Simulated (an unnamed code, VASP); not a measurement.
# ZnSnN2 in two plane-wave programs, part 3 of 3

Aim: how closely do two programs agree when they are given the same cell, functional and k mesh? The cell is taken from a series of runs on this material, whose earlier steps may have relaxed, scaled, displaced or heated it; both programs get it as it stands.

VASP 6.6.1 and the unnamed code.

So far. Step 5 (VASP: single point, PBE, pair 2): The run ends at a pressure of 4.20 GPa, with forces up to 0.027 eV/Å.

## 8. VASP: single point, PBE, pair 3

Level of this step: PBE; plane waves and PAW (Zn, Sn_d, N) (VASP).

A single point takes one fixed geometry, so differences don't come from the geometry; what else differs is listed under the comparison. The cell compared in this pair holds 219.43 Å³, against 216.17 Å³ for the pair before.

Input file INCAR:

```
SYSTEM = ZnSnN2
PREC = Accurate
ENCUT = 600
EDIFF = 1E-06
NELM = 120
ISMEAR = -1
SIGMA = 0.02
LREAL = .FALSE.
ALGO = Normal
GGA = PE
NBANDS = 89
LORBIT = 11
LWAVE = .FALSE.
LCHARG = .FALSE.
ISIF = 2
LASPH = .TRUE.
GGA_COMPAT = .FALSE.
EFERMI = MIDGAP
KPAR = 4
```

Input file POSCAR:

```
ZnSnN2
1.0
    5.8835444655      0.0000000000      0.0000000000
    0.0000000000      6.7711414710      0.0000000000
    0.0000000000      0.0000000000      5.5079862266
Zn Sn N
4 4 8
Direct
    0.5830109706      0.8749985025      0.9988420874
    0.4169890294      0.1250014975      0.4988420874
    0.9169890294      0.3749985025      0.4988420874
    0.0830109706      0.6250014975      0.9988420874
    0.5878384684      0.3750239084      0.9992672038
    0.4121615316      0.6249760916      0.4992672038
    0.9121615316      0.8750239084      0.4992672038
    0.0878384684      0.1249760916      0.9992672038
    0.5828701910      0.3737539378      0.3788112537
    0.4171298090      0.6262460622      0.8788112537
    0.9171298090      0.8737539378      0.8788112537
    0.0828701910      0.1262460622      0.3788112537
    0.5798207680      0.8763585827      0.3730804652
    0.4201792320      0.1236414173      0.8730804652
    0.9201792320      0.3763585827      0.8730804652
    0.0798207680      0.6236414173      0.3730804652
```

Input file KPOINTS:

```
Automatic mesh
0
Gamma
4 4 4
0 0 0
```

The projector-augmented-wave data sets are Zn, Sn_d and N (PBE family, release 64).

Launch:

```
$ mpirun -np 4 vasp_std
```

Numbers of over 12 decimals in the logs are rounded to 6 here.

The log of the run:

```text
[... set-up lines as in an earlier step ...]
 entering main loop
       N       E                     dE             d eps       ncg     rms          rms(c)
DAV:   1     0.206151655814E+04    0.20615E+04   -0.68405E+04  5062   0.272E+03
DAV:   2     0.403095440560E+03   -0.16584E+04   -0.15755E+04  4806   0.801E+02
DAV:   3    -0.451552902604E+02   -0.44825E+03   -0.42227E+03  5166   0.293E+02
DAV:   4    -0.992182405292E+02   -0.54063E+02   -0.52877E+02  5659   0.105E+02
[...]
DAV:  14    -0.857229757988E+02   -0.11294E-04   -0.50136E-05  5601   0.549E-02    0.407E-02
DAV:  15    -0.857229719202E+02    0.38787E-05   -0.53384E-05  6132   0.725E-02    0.317E-02
DAV:  16    -0.857229715422E+02    0.37796E-06   -0.92642E-06  5770   0.175E-02
   1 F= -.85722972E+02 E0= -.85722883E+02  d E =-.176510E-03
```

From OUTCAR (step 8):

```text
  Total        2.6067326      2.7597856      2.8845604      0.0000000      0.0000000      0.0000000
  in kB       19.0332648     20.1507939     21.0618468      0.0000000      0.0000000      0.0000000
  external PRESSURE =      20.0819685 kB  Pullay stress =       0.0000000 kB

 POSITION                                       TOTAL-FORCE (eV/Angst)
 -----------------------------------------------------------------------------------
      3.43017      5.92474      5.50161         0.001072     -0.000220     -0.000670
      2.45337      0.84640      2.74762        -0.001072      0.000220     -0.000670
      5.39515      2.53917      2.74762        -0.001072     -0.000220     -0.000670
      0.48840      4.23197      5.50161         0.001072      0.000220     -0.000670
      3.45857      2.53934      5.50395         0.002001      0.000626     -0.000931
      2.42497      4.23180      2.74996        -0.002001     -0.000626     -0.000931
      5.36674      5.92491      2.74996        -0.002001      0.000626     -0.000931
      0.51680      0.84623      5.50395         0.002001     -0.000626     -0.000931
      3.42934      2.53074      2.08649        -0.009556      0.017480     -0.013058
      2.45420      4.24040      4.84048         0.009556     -0.017480     -0.013058
      5.39597      5.91631      4.84048         0.009556      0.017480     -0.013058
      0.48757      0.85483      2.08649        -0.009556     -0.017480     -0.013058
      3.41140      5.93395      2.05492         0.011951     -0.017074      0.014659
      2.47214      0.83719      4.80892        -0.011951      0.017074      0.014659
      5.41392      2.54838      4.80892        -0.011951     -0.017074      0.014659
      0.46963      4.22276      2.05492         0.011951      0.017074      0.014659
 -----------------------------------------------------------------------------------
    total drift:                                0.000000      0.000000     -0.001182

  FREE ENERGIE OF THE ION-ELECTRON SYSTEM (eV)
  ---------------------------------------------------
  free  energy   TOTEN  =       -85.7229715422 eV

  energy  without entropy=      -85.7227950322  energy(sigma->0) =      -85.72288329

[... 1 part as in an earlier step ...]

[... 2 further parts left out ...]
[key lines of the parts left out:]
E-fermi :   5.2872
```

The run ends at a pressure of 2.01 GPa, with forces up to 0.025 eV/Å.

## 9. The unnamed code: single point, PBE, pair 3

The same cell, functional, mesh and smearing now go to the unnamed code, which takes its cutoff from its data sets.

The cell is taken from a series of runs on this material, whose earlier steps may have relaxed, scaled, displaced or heated it; both programs get it as it stands.

Input file input.yaml:

```yaml
crystal:
  lattice:
    - [5.8835444655, 0.0, 0.0]
    - [0.0, 6.771141471, 0.0]
    - [0.0, 0.0, 5.5079862266]
  atoms:
    - { symbol: Zn, position: [0.5830109706, 0.8749985025, 0.9988420874] }
    - { symbol: Zn, position: [0.4169890294, 0.1250014975, 0.4988420874] }
    - { symbol: Zn, position: [0.9169890294, 0.3749985025, 0.4988420874] }
    - { symbol: Zn, position: [0.0830109706, 0.6250014975, 0.9988420874] }
    - { symbol: Sn, position: [0.5878384684, 0.3750239084, 0.9992672038] }
    - { symbol: Sn, position: [0.4121615316, 0.6249760916, 0.4992672038] }
    - { symbol: Sn, position: [0.9121615316, 0.8750239084, 0.4992672038] }
    - { symbol: Sn, position: [0.0878384684, 0.1249760916, 0.9992672038] }
    - { symbol: "N", position: [0.582870191, 0.3737539378, 0.3788112537] }
    - { symbol: "N", position: [0.417129809, 0.6262460622, 0.8788112537] }
    - { symbol: "N", position: [0.917129809, 0.8737539378, 0.8788112537] }
    - { symbol: "N", position: [0.082870191, 0.1262460622, 0.3788112537] }
    - { symbol: "N", position: [0.579820768, 0.8763585827, 0.3730804652] }
    - { symbol: "N", position: [0.420179232, 0.1236414173, 0.8730804652] }
    - { symbol: "N", position: [0.920179232, 0.3763585827, 0.8730804652] }
    - { symbol: "N", position: [0.079820768, 0.6236414173, 0.3730804652] }
kpoints:
  mp_grid: { grid: [4, 4, 4] }
  band_path:
    path:
      - [0.0, 0.0, 0.0]
      - [0.5, 0.0, 0.0]
      - [0.5, 0.5, 0.0]
      - [0.0, 0.5, 0.0]
      - [0.0, 0.0, 0.5]
      - [0.5, 0.0, 0.5]
      - [0.5, 0.5, 0.5]
      - [0.0, 0.5, 0.5]
    npoints: 1
hamiltonian:
  xc: pbe
  pseudopotentials: { kind: paw, paw: { folder: soft_1 } }
scf:
  occupations: { method: fermi_dirac, width: 0.02 }
  n_extra_bands: 9
output:
  eigenvalues: true
  forces: true
  stress: true
  write_density: true
  write_potential: true
  elf: true
  volumetric_format: npy
```

Launch:

```
$ dft run input.yaml --threads 2 --pin off --max-ram 92160MiB --backend cuda --events-out ev --progress --plain --runs-dir out --devices 1 --max-vram 13GiB
```

The log of the run:

```text
[...]
GPUs: using 1 of 1 available (devices: 1).
[...]
GPU FFT provider: cuFFT
GPU libraries: cuBLAS 13.8.2, cuFFT 12.4.0, cuSOLVER 12.3.4
Crystal: 16 atoms, lattice volume = 219.429 Å³
Basis set: ecut = 420 eV, 4319 PW (Γ), exchange–correlation on 80×96×80 points (8 copies of the dense FFT grid, shifted against one another)
[...]
k-point 0: bands = [... 68 lower, 8.8152, 9.5042, 9.5443, 9.5811, 9.7233, 12.2891, 13.1583, 13.7986, ... 5 higher]
  k-point 1: bands = [... 68 lower, 8.8612, 8.8976, 9.4142, 9.4448, 11.0852, 12.2891, 12.6385, 13.7170, ... 5 higher]
  k-point 2: bands = [... 68 lower, 9.1120, 9.1120, 9.1447, 9.1447, 12.0576, 12.0576, 12.8997, 12.8997, ... 5 higher]
  k-point 26: bands = [... 68 lower, 8.2621, 8.2621, 8.4501, 8.4501, 13.1710, 13.1710, 13.2003, 13.2003, ... 5 higher]
[key lines of the parts left out:]
SCF converged after 11 iterations
Free energy (F): -40444.268194 eV
Fermi energy:    9.654063 eV
P = ⅓ Tr σ = 1.9176 GPa (19.176 kbar)
```

The job ended after 14 s (1 × NVIDIA H100 80GB HBM3 (shared by up to 6 runs) with 2 threads of AMD EPYC 7R13 (Zen 3), shared host; peak memory 1.2 GiB).

## 10. Comparison

Both answers:

| quantity | unnamed code | VASP | difference |
| --- | --- | --- | --- |
| pressure (GPa) | 1.92 | 2.01 | -0.09 |
| gap on the k mesh (eV) | 0.142 | 0.143 | -0.001 |

The largest component of a force difference here is 18 meV/Å. A gap on the mesh is an upper bound, since the band edges may lie between its points.

## 11. Summary of results

| Quantity | Value |
| --- | --- |
| r.m.s. force difference (single point, PBE, pair 1) | 12 meV/Å |
| difference in gap on the k mesh (single point, PBE, pair 2) | -0.0017 eV |
| r.m.s. force difference (single point, PBE, pair 2) | 11 meV/Å |
| difference in gap on the k mesh (single point, PBE, pair 3) | -0.0012 eV |
| r.m.s. force difference (single point, PBE, pair 3) | 10 meV/Å |

**Reading.** The r.m.s. force difference is 12 meV/Å (single point, PBE, pair 1), at about the 12 meV/Å picked in this series as the mark of a large difference. What causes the difference of the single point, PBE, pair 1 pair stays open here. 2 further pairs of this series are not shown here. Such differences can come from data sets, numerical settings and the points named under the comparisons, not from the functional's error against experiment.

[Lines on the potential files, build, host, timing and source positions are cut from VASP's logs without a mark.]

[Logs are printed without paths, hosts, clocks, repeated set-up lines and the standing remarks that a program may print on its own settings, such as how far it seeks lower states.]

[Hosts, paths, dates, database ids (printed as entryN), source tags and the programs' standing remarks are cut or masked in the printed files.]

[VASP runs that did not converge can be left out without a line of their own.]
